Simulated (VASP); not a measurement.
# TiPd3 (Pm-3m) in VASP: a series of runs, part 2 of 2

VASP 6.6.1. Earlier steps stand in the parts before.

## Step 4: Relaxation of cell and atoms, r2SCAN

POSCAR reads:

```
TiPd3
1.0
    3.8200000000      0.0000000000      0.0000000000
    0.0000000000      3.8200000000      0.0000000000
    0.0000000000      0.0000000000      3.8200000000
Ti Pd
1 3
Direct
    0.0000000000      0.0000000000      0.0000000000
    0.0000000000      0.5000000000      0.5000000000
    0.5000000000      0.0000000000      0.5000000000
    0.5000000000      0.5000000000      0.0000000000
```

INCAR.step1 reads:

```
SYSTEM = TiPd3
  ALGO = Normal
  EDIFF = 1E-4
  ENCUT = 600
  GGA = PE
  ISMEAR = -1
  LASPH = .TRUE.
  LCHARG = .FALSE.
  LREAL = .FALSE.
  LWAVE = .TRUE.
  NELM = 80
  PREC = Accurate
  SIGMA = 0.1
```

INCAR.step2 reads:

```
SYSTEM = TiPd3
  ALGO = Normal
  EDIFF = 1E-7
  EDIFFG = -0.01
  ENCUT = 600
  IBRION = 2
  ISIF = 3
  ISMEAR = -1
  ISTART = 1
  LASPH = .TRUE.
  LCHARG = .FALSE.
  LMIXTAU = .TRUE.
  LREAL = .FALSE.
  LWAVE = .FALSE.
  METAGGA = R2SCAN
  NELM = 80
  NSW = 80
  PREC = Accurate
  SIGMA = 0.1
```

KPOINTS reads:

```
k-points
0
G
  6 6 6
  0 0 0
```

Potentials or basis: VASP PAW PBE potentials, release 64 (Ti_sv, Pd).

The run is started by

```
$ cat potpaw_PBE.64/Ti_sv/POTCAR potpaw_PBE.64/Pd/POTCAR > POTCAR
$ cp INCAR.step1 INCAR
$ mpirun -np 1 vasp_std > vasp.out
$ cp INCAR.step2 INCAR
$ mpirun -np 1 vasp_std > vasp.out
```

OUTCAR:

```text
SYSTEM = TiPd3
   EDIFF = 1E-7
   EDIFFG = -0.01
   ENCUT = 600
   IBRION = 2
   ISIF = 3
   ISMEAR = -1
   ISTART = 1
   LASPH = .TRUE.
   LREAL = .FALSE.
   METAGGA = R2SCAN
   NELM = 80
   NSW = 80
   PREC = Accurate

 ion  position               nearest neighbor table
   1  0.000  0.000  0.000-   2 2.70   3 2.70   4 2.70   2 2.70   3 2.70   2 2.70   4 2.70   2 2.70
                             3 2.70   4 2.70   3 2.70   4 2.70
   2  0.000  0.500  0.500-   1 2.70   3 2.70   4 2.70   1 2.70   4 2.70   1 2.70   3 2.70   1 2.70
                             3 2.70   4 2.70   4 2.70   3 2.70
   3  0.500  0.000  0.500-   1 2.70   2 2.70   4 2.70   1 2.70   4 2.70   2 2.70   4 2.70   4 2.70
                             1 2.70   2 2.70   1 2.70   2 2.70
   4  0.500  0.500  0.000-   1 2.70   2 2.70   3 2.70   2 2.70   3 2.70   1 2.70   3 2.70   3 2.70
                             1 2.70   2 2.70   2 2.70   1 2.70

  LATTYP: Found a simple cubic cell.
 ALAT       =     3.8200000000

  Lattice vectors:

 A1 = (   3.8200000000,   0.0000000000,   0.0000000000)
 A2 = (   0.0000000000,   3.8200000000,   0.0000000000)
 A3 = (   0.0000000000,   0.0000000000,   3.8200000000)

Analysis of symmetry for initial positions (statically):
=====================================================================
 Subroutine PRICEL returns:
 Original cell was already a primitive cell.

 Routine SETGRP: Setting up the symmetry group for a
 simple cubic supercell.

 Subroutine GETGRP returns: Found 48 space group operations
 (whereof 48 operations were pure point group operations)
 out of a pool of 48 trial point group operations.

The static configuration has the point symmetry O_h .

Analysis of symmetry for dynamics (positions and initial velocities):
=====================================================================
 Subroutine PRICEL returns:
 Original cell was already a primitive cell.

 Routine SETGRP: Setting up the symmetry group for a
 simple cubic supercell.

 Subroutine GETGRP returns: Found 48 space group operations
 (whereof 48 operations were pure point group operations)
 out of a pool of 48 trial point group operations.

The dynamic configuration has the point symmetry O_h .

 Subroutine INISYM returns: Found 48 space group operations
 (whereof 48 operations are pure point group operations),
 and found     1 'primitive' translations

----------------------------------------------------------------------------------------

                                     Primitive cell

  volume of cell :      55.7430

  direct lattice vectors                    reciprocal lattice vectors
     3.820000000  0.000000000  0.000000000     0.261780105  0.000000000  0.000000000
     0.000000000  3.820000000  0.000000000     0.000000000  0.261780105  0.000000000
     0.000000000  0.000000000  3.820000000     0.000000000  0.000000000  0.261780105

  length of vectors
     3.820000000  3.820000000  3.820000000     0.261780105  0.261780105  0.261780105

  position of ions in fractional coordinates (direct lattice)
     0.000000000  0.000000000  0.000000000
     0.000000000  0.500000000  0.500000000
     0.500000000  0.000000000  0.500000000
     0.500000000  0.500000000  0.000000000

  ion indices of the primitive-cell ions
   primitive index   ion index
                 1           1
                 2           2
                 3           3
                 4           4
[... 33 lines left out ...]
  0.166667  0.166667  0.000000     12.000000
  0.333333  0.166667  0.000000     24.000000
[... 12 lines left out ...]
  0.500000  0.500000  0.333333      6.000000
  0.500000  0.500000  0.500000      1.000000
   k-points           NKPTS =     20   k-points in BZ     NKDIM =     20   number of bands    NBANDS=     25
   number of dos      NEDOS =    301   number of ions     NIONS =      4
   total plane-waves  NPLWV =  32768
   dimension x,y,z NGX =    32 NGY =   32 NGZ =   32
   dimension x,y,z NGXF=    64 NGYF=   64 NGZF=   64
   ions per type =               1   3
   NGX,Y,Z   is equivalent  to a cutoff of  13.93, 13.93, 13.93 a.u.
   NGXF,Y,Z  is equivalent  to a cutoff of  27.85, 27.85, 27.85 a.u.
 SYSTEM =  TiPd3
   PREC   = accura    normal or accurate (medium, high low for compatibility)
   ISTART =      1    job   : 0-new  1-cont  2-samecut
   ICHARG =      0    charge: 1-file 2-atom 10-const
   ISPIN  =      1    spin polarized calculation?
   LNONCOLLINEAR =      F non collinear calculations
   LSORBIT =      F    spin-orbit coupling
   LASPH  =      T    aspherical Exc in radial PAW
   ENCUT  =  600.0 eV  44.10 Ry    6.64 a.u.   7.63  7.63  7.63*2*pi/ulx,y,z
   NELM   =     80;   NELMIN=  2; NELMDL=  0     # of ELM steps
   EDIFF  = 0.1E-06   stopping-criterion for ELM
   LREAL  =      F    real-space projection
   EDIFFG = -.1E-01   stopping-criterion for IOM
   NSW    =     80    number of steps for IOM
   IBRION =      2    ionic relax: 0-MD 1-quasi-New 2-CG
   NFREE  =      1    steps in history (QN), initial steepest desc. (CG)
   ISIF   =      3    stress and relaxation
   ISYM   =      2    0-nonsym 1-usesym 2-fastsym
   POTIM  = 0.5000    time-step for ionic-motion
   TEBEG  =    0.0;   TEEND  =   0.0 temperature during run
   PSTRESS=    0.0 pullay stress
   NELECT =      42.0000    total number of electrons
   NUPDOWN=      -1.0000    fix difference up-down
   EMIN   =  10.00;   EMAX   =-10.00  energy-range for DOS
   EFERMI =   0.00;   METHOD = LEGACY
   ISMEAR =    -1;   SIGMA  =   0.10  broadening in eV -4-tet -1-fermi 0-gaus
   EFERMI_NEDOS =   21; number of points for ismear=-14 and -15
   IALGO  =     38    algorithm
   IMIX   =      4    mixing-type and parameters
     AMIX     =   0.40;   BMIX     =  1.00
     AMIX_MAG =   1.60;   BMIX_MAG =  1.00
  volume/ion in A,a.u.               =      13.94        94.04
  Fermi-wavevector in a.u.,A,eV,Ry     =   1.489685  2.815097 30.193541  2.219163
  Thomas-Fermi vector in A             =   2.602563
   LORBIT       =      0    0 simple, 1 ext, 2 COOP (PROOUT), +10 PAW based schemes
   METAGGA = R2SCAN    functional components
   LHFCALC =     F    Hartree Fock is set to
   AEXX    =    0.0000 exact exchange contribution
   IVDW    =     0    specifies the selected vdW correction
   LEPSILON=     F    determine dielectric tensor
   LRPA    =     F    only Hartree local field effects (RPA)
 conjugate gradient relaxation of ions
 non-spin polarized calculation
  energy-cutoff  :      600.00
  volume of cell :       55.74
 maximum number of plane-waves:      1881
 NGX is ok and might be reduce to    32
   NGX = 15   NGY = 15   NGZ = 15

--------------------------------------- Ionic step        1  -------------------------------------------

 number of electron      41.9999987 magnetization

 Free energy of the ion-electron system (eV)
  ---------------------------------------------------
  ext. energy  EPLUGINS =         0.00000000
  ---------------------------------------------------
  free energy    TOTEN  =       -84.32422958 eV

  energy without entropy =      -84.27597165  energy(sigma->0) =      -84.30010061

------------------------ aborting loop because EDIFF is reached ----------------------------------------

  FORCE on cell =-STRESS in cart. coord.  units (eV):
  Direction    XX          YY          ZZ          XY          YZ          ZX
  --------------------------------------------------------------------------------------
  -------------------------------------------------------------------------------------
  Total        4.9475772      4.9475772      4.9475772     -0.0000000      0.0000000      0.0000000
  in kB      142.2044119    142.2044119    142.2044119     -0.0000000      0.0000000      0.0000000
  external PRESSURE =     142.2044119 kB  Pullay stress =       0.0000000 kB
[... 25 lines left out ...]
--------------------------------------- Ionic step        2  -------------------------------------------

 number of electron      41.9999989 magnetization

 E-fermi :   8.9060     XC(G=0): -13.2494

 val. band max:        8.8835637592   @ k =   0.5000   0.0000   0.0000
 cond. band min:       8.9643237411   @ k =   0.1667   0.1667   0.0000
 fundamental gap:      0.0807599819
 Fermi energy:         8.9059579891

 k-point     1 :       0.0000    0.0000    0.0000
  band No.  band energies     occupation
      1     -51.8078      2.00000
      2     -26.9477      2.00000
      3     -26.9477      2.00000
      4     -26.9477      2.00000
      5       1.5351      2.00000
      6       3.5240      2.00000
[... 624 lines left out ...]
--------------------------------------- Ionic step        4  -------------------------------------------

 number of electron      42.0000014 magnetization

 Free energy of the ion-electron system (eV)
  ---------------------------------------------------
  ext. energy  EPLUGINS =         0.00000000
  ---------------------------------------------------
  free energy    TOTEN  =       -84.47120436 eV

  energy without entropy =      -84.41713878  energy(sigma->0) =      -84.44417157

 E-fermi :  10.6416     XC(G=0): -14.0027

 val. band max:       10.5802879582   @ k =   0.5000   0.0000   0.0000
 cond. band min:      10.6524288883   @ k =   0.1667   0.1667   0.0000
 fundamental gap:      0.0721409301
 Fermi energy:        10.6416184962

 k-point     1 :       0.0000    0.0000    0.0000
  band No.  band energies     occupation
      1     -49.9586      2.00000
      2     -25.1236      2.00000
      3     -25.1236      2.00000
      4     -25.1236      2.00000
      5       2.4855      2.00000
      6       4.2971      2.00000
[... 580 lines left out ...]
  FREE ENERGIE OF THE ION-ELECTRON SYSTEM (eV)
  ---------------------------------------------------
  free  energy   TOTEN  =       -84.4712043585 eV

  energy  without entropy=      -84.4171387792  energy(sigma->0) =      -84.44417157

 reached required accuracy - stopping structural energy minimisation
```

Wall time 6.7 min (1 thread of Intel Xeon Platinum 8488C (Sapphire Rapids), shared host); peak memory 0.21 GiB.

What came out:

```yaml
Free_energy: -84.4712 eV
Relaxed_volume: 14.82 Å³/atom
Relaxed_cell: a = 3.899 Å, b = 3.899 Å, c = 3.899 Å, α = 90.00°, β = 90.00°, γ = 90.00°
Space_group_after_relaxing_to_0.05_Å: Pm-3m (No. 221)
Energy_gained_by_relaxing: 36.7 meV/atom
Ionic_steps: 4
Pressure_after_relaxing: 0.0 GPa
Band_gap_on_the_k_mesh: zero (band 21 reaches 11.90 eV, above the bottom of band 22 at 10.58 eV)
```

The path:
| step | energy change (eV) | largest force (eV/Å) | pressure (GPa) | volume (Å³) |
| --- | --- | --- | --- | --- |
| 1 | 0.0000 | 0.0000 | 14.22 | 55.74 |
| 2 | 0.2660 | 0.0000 | -16.68 | 66.33 |
| 3 | -0.1468 | 0.0000 | -0.40 | 59.40 |
| 4 | -0.1470 | 0.0000 | -0.05 | 59.29 |

Final structure:
```
CELL_PARAMETERS angstrom
3.89930 0.00000 0.00000
0.00000 3.89930 0.00000
0.00000 0.00000 3.89930
ATOMIC_POSITIONS crystal
Ti 0.00000 0.00000 0.00000
Pd 0.00000 0.50000 0.50000
Pd 0.50000 0.00000 0.50000
Pd 0.50000 0.50000 0.00000
```

Levels at points of the mesh, in eV from the Fermi level:
| k point | band 17 | band 18 | band 19 | band 20 | band 21 | band 22 | band 23 | band 24 | band 25 |
| --- | --- | --- | --- | --- | --- | --- | --- | --- | --- |
| (0.00, 0.00, 0.00) | -1.15 | -0.64 | -0.64 | -0.64 | 1.26 | 1.26 | 1.82 | 1.82 | 1.82 |
| (0.50, 0.00, 0.00) | -2.63 | -2.50 | -2.48 | -1.68 | -0.64 | -0.06 | -0.06 | 0.68 | 0.79 |
| (0.50, 0.50, 0.00) | -2.93 | -2.93 | -2.46 | -2.25 | -2.06 | 0.29 | 0.29 | 0.67 | 1.47 |
| (0.50, 0.50, 0.50) | -1.02 | -1.02 | -1.02 | 0.03 | 0.03 | 0.03 | 0.38 | 0.99 | 0.99 |

Caveat: the PAW data sets were made with another functional, which shifts forces and pressure a little. Zero-point motion and thermal expansion aren't in these numbers.

## Step 5: The runs side by side

| level | gap on the mesh (eV) | pressure (GPa) | relaxed volume (Å³/atom) |
| --- | --- | --- | --- |
| PBEsol | none | 0.0 | 14.45 |
| BLYP+D3(BJ) | none | 0.0 | 14.50 |
| r2SCAN | none | 0.0 | 14.82 |

Alike in all rows: task relaxation of cell and atoms; potentials or basis VASP PAW PBE potentials, release 64 (Ti_sv, Pd); no spin polarisation; cell relaxed; k mesh 6 × 6 × 6; cutoff (eV) 600; smearing fermi-dirac 0.1 eV.

Caveats: the PAW data sets were made with another functional, which shifts forces and pressure a little; pairwise dispersion overbinds metals, which lowers pressure and volume (some runs).

Absolute energies hang on the potentials; compare differences alone.
